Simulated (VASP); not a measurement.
# Ba3Al4Pt4 (Cmcm) in VASP: electric field gradients with PBEsol

Aim: the electric field gradients of Ba3Al4Pt4 with PBEsol.

Program: VASP 6.6.1. These are calculated values, not measurements. Logs are shortened: lines on timing, memory, paths and dates and some standing lists are left out, and cuts for length are marked.

### Step 1. The cell of the first run

Symmetry: Cmcm, No. 63, orthorhombic system. The conventional cell has a = 10.894 Å, b = 8.230 Å, c = 11.967 Å, α = 90.00°, β = 90.00°, γ = 90.00°. Within 4.5 Å of Ba (site symmetry 2) lie 8 Pt at 3.41 to 4.15 Å and 8 Al at 3.51 to 4.31 Å and 4 Ba at 3.83 to 4.17 Å. Ba (site symmetry m2m) has 8 Pt at 3.34 to 4.50 Å and 6 Al at 3.42 to 4.11 Å and 4 Ba at 3.83 Å within 4.5 Å. Al (site symmetry m) has 4 Pt at 2.54 to 2.61 Å and 3 Al at 2.95 Å and 3 Ba at 3.42 to 3.60 Å within 3.7 Å. Within 3.6 Å of Al (site symmetry m) lie 4 Pt at 2.51 to 2.56 Å and 4 Al at 2.95 to 3.43 Å and 3 Ba at 3.42 to 3.51 Å. Within 3.5 Å of Pt (site symmetry m) lie 4 Al at 2.54 to 2.56 Å and 3 Ba at 3.34 to 3.41 Å. Within 3.4 Å of Pt (site symmetry m) lie 4 Al at 2.51 to 2.61 Å and 1 Ba at 3.40 Å.

### Step 2. Electric field gradients, PBEsol

INCAR reads:

```
PREC     = Accurate       # precision mode
ENCUT    = 400            # plane-wave cutoff, eV
EDIFF    = 1E-8           # SCF threshold, eV
ISMEAR   = -1             # smearing method
SIGMA    = 0.05           # smearing width, eV
LREAL    = F              # projectors in reciprocal space
LASPH    = T              # aspherical terms in the spheres
NELM     = 120            # most SCF steps
ALGO     = Normal         # electronic algorithm
ISIF     = 2              # what is computed and relaxed
LWAVE    = F              # write WAVECAR
LCHARG   = F              # write CHGCAR
GGA      = PS             # functional
LEFG     = T            
NBANDS   = 99             # bands
GGA_COMPAT= F
```

KPOINTS reads:

```
regular mesh
0
Gamma
  5 5 3
```

POSCAR reads:

```
Ba3Al4Pt4
1.0
    5.4472450000     -4.1149320000      0.0000000000
    5.4472450000      4.1149320000      0.0000000000
    0.0000000000      0.0000000000     11.9665710000
Ba Al Pt
6 8 8
Direct
    0.2187420000      0.2187420000      0.5000000000
    0.2187420000      0.2187420000      0.0000000000
    0.7812580000      0.7812580000      0.5000000000
    0.7812580000      0.7812580000      0.0000000000
    0.9766110000      0.0233890000      0.2500000000
    0.0233890000      0.9766110000      0.7500000000
    0.2159390000      0.5135430000      0.2500000000
    0.5135430000      0.2159390000      0.7500000000
    0.7840610000      0.4864570000      0.7500000000
    0.4864570000      0.7840610000      0.2500000000
    0.6026560000      0.3973440000      0.3754210000
    0.3973440000      0.6026560000      0.6245790000
    0.6026560000      0.3973440000      0.1245790000
    0.3973440000      0.6026560000      0.8754210000
    0.8394480000      0.5327190000      0.2500000000
    0.5327190000      0.8394480000      0.7500000000
    0.1605520000      0.4672810000      0.7500000000
    0.4672810000      0.1605520000      0.2500000000
    0.6995510000      0.3004490000      0.9261000000
    0.3004490000      0.6995510000      0.0739000000
    0.6995510000      0.3004490000      0.5739000000
    0.3004490000      0.6995510000      0.4261000000
```

Potentials or basis: VASP PAW PBE potentials, release 64 (Ba_sv, Al, Pt).

Launch:

```sh
$ cat potpaw_PBE.64/Ba_sv/POTCAR potpaw_PBE.64/Al/POTCAR potpaw_PBE.64/Pt/POTCAR > POTCAR
$ mpirun -np 1 vasp_std > vasp.out
```

OUTCAR:

```text
PREC = Accurate
   ENCUT = 400
   EDIFF = 1E-8
   ISMEAR = -1
   LREAL = F
   LASPH = T
   NELM = 120
   ISIF = 2
   GGA = PS

 ion  position               nearest neighbor table
   1  0.219  0.219  0.500-  17 3.41  18 3.41  11 3.51  12 3.51  22 3.55  21 3.55  21 3.59  22 3.59
                             7 3.60   8 3.60   5 3.83   6 3.83   3 4.17   3 4.17
   2  0.219  0.219  0.000-  17 3.41  18 3.41  13 3.51  14 3.51  20 3.55  19 3.55  19 3.59  20 3.59
                             7 3.60   8 3.60   5 3.83   6 3.83   4 4.17   4 4.17
   3  0.781  0.781  0.500-  15 3.41  16 3.41  11 3.51  12 3.51  22 3.55  21 3.55  21 3.59  22 3.59
                             9 3.60  10 3.60   5 3.83   6 3.83   1 4.17   1 4.17
   4  0.781  0.781  0.000-  15 3.41  16 3.41  13 3.51  14 3.51  20 3.55  19 3.55  19 3.59  20 3.59
                             9 3.60  10 3.60   5 3.83   6 3.83   2 4.17   2 4.17
   5  0.977  0.023  0.250-  15 3.34  18 3.34  22 3.40  20 3.40   7 3.42  10 3.42  11 3.42  13 3.42
                            15 3.72  18 3.72   1 3.83   2 3.83   3 3.83   4 3.83
   6  0.023  0.977  0.750-  16 3.34  17 3.34  21 3.40  19 3.40   9 3.42   8 3.42  12 3.42  14 3.42
                            16 3.72  17 3.72   1 3.83   2 3.83   3 3.83   4 3.83
   7  0.216  0.514  0.250-  15 2.54  18 2.55  20 2.61  22 2.61  10 2.95  11 2.95  13 2.95   5 3.42
                             2 3.60   1 3.60
   8  0.514  0.216  0.750-  16 2.54  17 2.55  19 2.61  21 2.61   9 2.95  12 2.95  14 2.95   6 3.42
                             2 3.60   1 3.60
   9  0.784  0.486  0.750-  17 2.54  16 2.55  19 2.61  21 2.61   8 2.95  12 2.95  14 2.95   6 3.42
[... 19 lines left out ...]
  19  0.700  0.300  0.926-  13 2.51  14 2.56   8 2.61   9 2.61   6 3.40   2 3.55   4 3.55   2 3.59
                             4 3.59
  20  0.300  0.700  0.074-  14 2.51  13 2.56   7 2.61  10 2.61   5 3.40   2 3.55   4 3.55   2 3.59
                             4 3.59
  21  0.700  0.300  0.574-  11 2.51  12 2.56   8 2.61   9 2.61   6 3.40   1 3.55   3 3.55   1 3.59
                             3 3.59
  22  0.300  0.700  0.426-  12 2.51  11 2.56   7 2.61  10 2.61   5 3.40   1 3.55   3 3.55   1 3.59
                             3 3.59

  LATTYP: Found a base centered orthorhombic cell.
 ALAT       =     8.2298640000
 B/A-ratio  =     1.3237752167
 C/A-ratio  =     1.4540423754

  Lattice vectors:

 A1 = (  -5.4472450000,  -4.1149320000,   0.0000000000)
 A2 = (   5.4472450000,  -4.1149320000,   0.0000000000)
 A3 = (   0.0000000000,   0.0000000000,  11.9665710000)

Analysis of symmetry for initial positions (statically):
=====================================================================
 Subroutine PRICEL returns:
 Original cell was already a primitive cell.
[... 1965 lines left out ...]
  Total       -9.4421270     -8.5912076     -8.9102859      0.0000000     -0.0000000      0.0000000
  in kB      -28.1994821    -25.6581597    -26.6111064      0.0000000     -0.0000000      0.0000000
  external PRESSURE =     -26.8229161 kB  Pullay stress =       0.0000000 kB

 VOLUME and BASIS-vectors are now :
 -----------------------------------------------------------------------------
  energy-cutoff  :      400.00
  volume of cell :      536.46
      direct lattice vectors                 reciprocal lattice vectors
     5.447245000 -4.114932000  0.000000000     0.091789519 -0.121508691  0.000000000
     5.447245000  4.114932000  0.000000000     0.091789519  0.121508691  0.000000000
     0.000000000  0.000000000 11.966571000     0.000000000  0.000000000  0.083566128

 POSITION                                       TOTAL-FORCE (eV/Angst)
 -----------------------------------------------------------------------------------
      2.38308      0.00000      5.98329         0.087026      0.000000      0.000000
      2.38308      0.00000      0.00000         0.087026      0.000000     -0.000000
      8.51141      0.00000      5.98329        -0.087026      0.000000     -0.000000
      8.51141      0.00000      0.00000        -0.087026      0.000000      0.000000
      5.44724     -3.92244      2.99164         0.000000     -0.021083      0.000000
      5.44724      3.92244      8.97493         0.000000      0.021083      0.000000
[... 14 lines left out ...]
      5.44724     -1.64228      6.86762         0.000000      0.115165      0.111032
      5.44724      1.64228      5.09896         0.000000     -0.115165     -0.111032
 -----------------------------------------------------------------------------------
    total drift:                               -0.000000      0.000000      0.000000

  FREE ENERGIE OF THE ION-ELECTRON SYSTEM (eV)
  ---------------------------------------------------
  free  energy   TOTEN  =      -119.1579379490 eV

  energy  without entropy=     -119.0524005844  energy(sigma->0) =     -119.10516927

 Electric field gradients (V/A^2)
---------------------------------------------------------------------
 ion       V_xx      V_yy      V_zz      V_xy      V_xz      V_yz
---------------------------------------------------------------------
   1     -21.861    14.406     7.454     0.000    -0.000   -33.987
   2     -21.861    14.406     7.454     0.000    -0.000    33.987
   3     -21.861    14.406     7.454    -0.000    -0.000   -33.987
   4     -21.861    14.406     7.454    -0.000     0.000    33.987
   5      19.349  -178.317   158.967    -0.000    -0.000     0.000
   6      19.349  -178.317   158.967    -0.000    -0.000     0.000
[... 14 lines left out ...]
  21     151.206    73.145  -224.351     0.000     0.000   -43.755
  22     151.206    73.145  -224.351    -0.000     0.000   -43.755
---------------------------------------------------------------------

 Electric field gradients after diagonalization (V/A^2)
 (convention: |V_zz| > |V_xx| > |V_yy|)
----------------------------------------------------------------------
 ion       V_xx      V_yy      V_zz     asymmetry (V_yy - V_xx)/ V_zz
----------------------------------------------------------------------
   1     -23.234   -21.861    45.095       0.030
   2     -23.234   -21.861    45.095       0.030
   3     -23.234   -21.861    45.095       0.030
   4     -23.234   -21.861    45.095       0.030
   5     158.967    19.349  -178.317       0.783
   6     158.967    19.349  -178.317       0.783
[... 14 lines left out ...]
  21     151.206    79.447  -230.653       0.311
  22     151.206    79.447  -230.653       0.311
----------------------------------------------------------------------

           NMR quadrupolar parameters

 Cq : quadrupolar parameter    Cq=e*Q*V_zz/h
 eta: asymmetry parameters     (V_yy - V_xx)/ V_zz
 Q  : nuclear electric quadrupole moment in mb (millibarn)
----------------------------------------------------------------------
 ion       Cq(MHz)       eta       Q (mb)
----------------------------------------------------------------------
   1       0.109       0.030       1.000
   2       0.109       0.030       1.000
   3       0.109       0.030       1.000
   4       0.109       0.030       1.000
   5      -0.431       0.783       1.000
   6      -0.431       0.783       1.000
[... 14 lines left out ...]
  21      -0.558       0.311       1.000
  22      -0.558       0.311       1.000
----------------------------------------------------------------------
```

OSZICAR:

```text
N       E                     dE             d eps       ncg     rms          rms(c)
DAV:   1     0.858276614379E+03    0.85828E+03   -0.62130E+04  3564   0.119E+03
DAV:   2    -0.480948559903E+02   -0.90637E+03   -0.86659E+03  4410   0.253E+02
DAV:   3    -0.120630402343E+03   -0.72536E+02   -0.70524E+02  4520   0.655E+01
DAV:   4    -0.123425732761E+03   -0.27953E+01   -0.27818E+01  5304   0.117E+01
DAV:   5    -0.123483496353E+03   -0.57764E-01   -0.57728E-01  4688   0.164E+00    0.203E+01
DAV:   6    -0.120115211428E+03    0.33683E+01   -0.30746E+01  4000   0.148E+01    0.597E+00
DAV:   7    -0.119354574192E+03    0.76064E+00   -0.43888E+00  4024   0.578E+00    0.509E+00
DAV:   8    -0.119175475241E+03    0.17910E+00   -0.50764E-01  4288   0.195E+00    0.114E+00
DAV:   9    -0.119158046811E+03    0.17428E-01   -0.13177E-01  4104   0.101E+00    0.406E-01
DAV:  10    -0.119157631276E+03    0.41554E-03   -0.78567E-03  3968   0.228E-01    0.244E-01
DAV:  11    -0.119157993045E+03   -0.36177E-03   -0.10038E-03  4376   0.101E-01    0.632E-02
DAV:  12    -0.119157938864E+03    0.54182E-04   -0.33322E-04  4104   0.581E-02    0.165E-02
DAV:  13    -0.119157938243E+03    0.62063E-06   -0.38656E-05  4944   0.204E-02    0.837E-03
DAV:  14    -0.119157938116E+03    0.12716E-06   -0.44395E-06  4040   0.643E-03    0.285E-03
DAV:  15    -0.119157937997E+03    0.11957E-06   -0.62298E-07  4552   0.209E-03    0.830E-04
DAV:  16    -0.119157937969E+03    0.27107E-07   -0.59057E-08  3976   0.990E-04    0.385E-04
DAV:  17    -0.119157937955E+03    0.14261E-07   -0.11100E-08  2240   0.486E-04    0.984E-05
DAV:  18    -0.119157937949E+03    0.61846E-08   -0.32348E-09  1992   0.147E-04
   1 F= -.11915794E+03 E0= -.11910517E+03  d E =-.105537E+00
```

stdout:

```text
POSCAR found type information on POSCAR BaAlPt
 POSCAR found :  3 types and      22 ions
 scaLAPACK will be used
 -----------------------------------------------------------------------------
|                                                                             |
|                                                                             |
|     You have a (more or less) 'large supercell' and for larger cells it     |
|     might be more efficient to use real-space projection operators.         |
|     Therefore, try LREAL= Auto in the INCAR file.                           |
|     Mind: For very accurate calculation, you might also keep the            |
|     reciprocal projection scheme (i.e. LREAL=.FALSE.).                      |
[... 14 lines left out ...]
 FFT: planning ... GRID_SOFT
 FFT: planning ... GRID
 WAVECAR not read
 entering main loop
ion   1

ion   2

ion   3
[... 35 lines left out ...]
ion  21

ion  22
```

Run time: 35 min. Hardware: 1 thread of Intel Xeon 8259CL, shared host; peak memory 0.74 GiB.

What came out:

```
Free energy                             : -119.1579 eV
Pressure                                : -2.7 GPa
Largest force                           : 0.160 eV/Å
Band gap on the k mesh                  : zero (bands 82 and 83 overlap by 0.46 eV)
Largest electric field gradient by atom : Ba +45.1, -178.3 (each value once); Al -7.5, -8.7 (each value once); Pt -286.2, -230.7 (each value once) V/Å²
```

Forces on the atoms (eV/Å):
```
Ba   0.087  0.000  0.000
Ba   0.087  0.000  0.000
Ba  -0.087  0.000  0.000
Ba  -0.087  0.000  0.000
Ba   0.000 -0.021  0.000
Ba   0.000  0.021  0.000
Al  -0.028  0.034  0.000
Al  -0.028 -0.034  0.000
Al   0.028 -0.034  0.000
Al   0.028  0.034  0.000
Al   0.000  0.020 -0.019
Al   0.000 -0.020  0.019
Al   0.000  0.020  0.019
Al   0.000 -0.020 -0.019
Pt  -0.076  0.058  0.000
Pt  -0.076 -0.058  0.000
Pt   0.076 -0.058  0.000
Pt   0.076  0.058  0.000
Pt   0.000  0.115 -0.111
Pt   0.000 -0.115  0.111
Pt   0.000  0.115  0.111
Pt   0.000 -0.115 -0.111
```

Stress tensor (GPa, compression positive):
```
-2.82  0.00  0.00
 0.00 -2.57  0.00
 0.00  0.00 -2.66
```

Electric field gradients, principal values (V/Å²):
```csv
atom,least,middle,greatest (by size)
1 Ba,-21.861,-23.234,45.095
2 Ba,-21.861,-23.234,45.095
3 Ba,-21.861,-23.234,45.095
4 Ba,-21.861,-23.234,45.095
5 Ba,19.349,158.967,-178.317
6 Ba,19.349,158.967,-178.317
7 Al,0.291,7.189,-7.480
8 Al,0.291,7.189,-7.480
9 Al,0.291,7.189,-7.480
10 Al,0.291,7.189,-7.480
11 Al,3.154,5.549,-8.703
12 Al,3.154,5.549,-8.703
13 Al,3.154,5.549,-8.703
14 Al,3.154,5.549,-8.703
15 Pt,134.401,151.818,-286.219
16 Pt,134.401,151.818,-286.219
17 Pt,134.401,151.818,-286.219
18 Pt,134.401,151.818,-286.219
19 Pt,79.447,151.206,-230.653
20 Pt,79.447,151.206,-230.653
21 Pt,79.447,151.206,-230.653
22 Pt,79.447,151.206,-230.653
```

Caveat: without QUAD_EFG the Cq values of the log hold for a quadrupole moment of 1 mb, not for the nuclei; the PAW data sets were made with another functional, which shifts forces and pressure a little; spin-orbit coupling is left out, which moves the levels of the heavy elements.
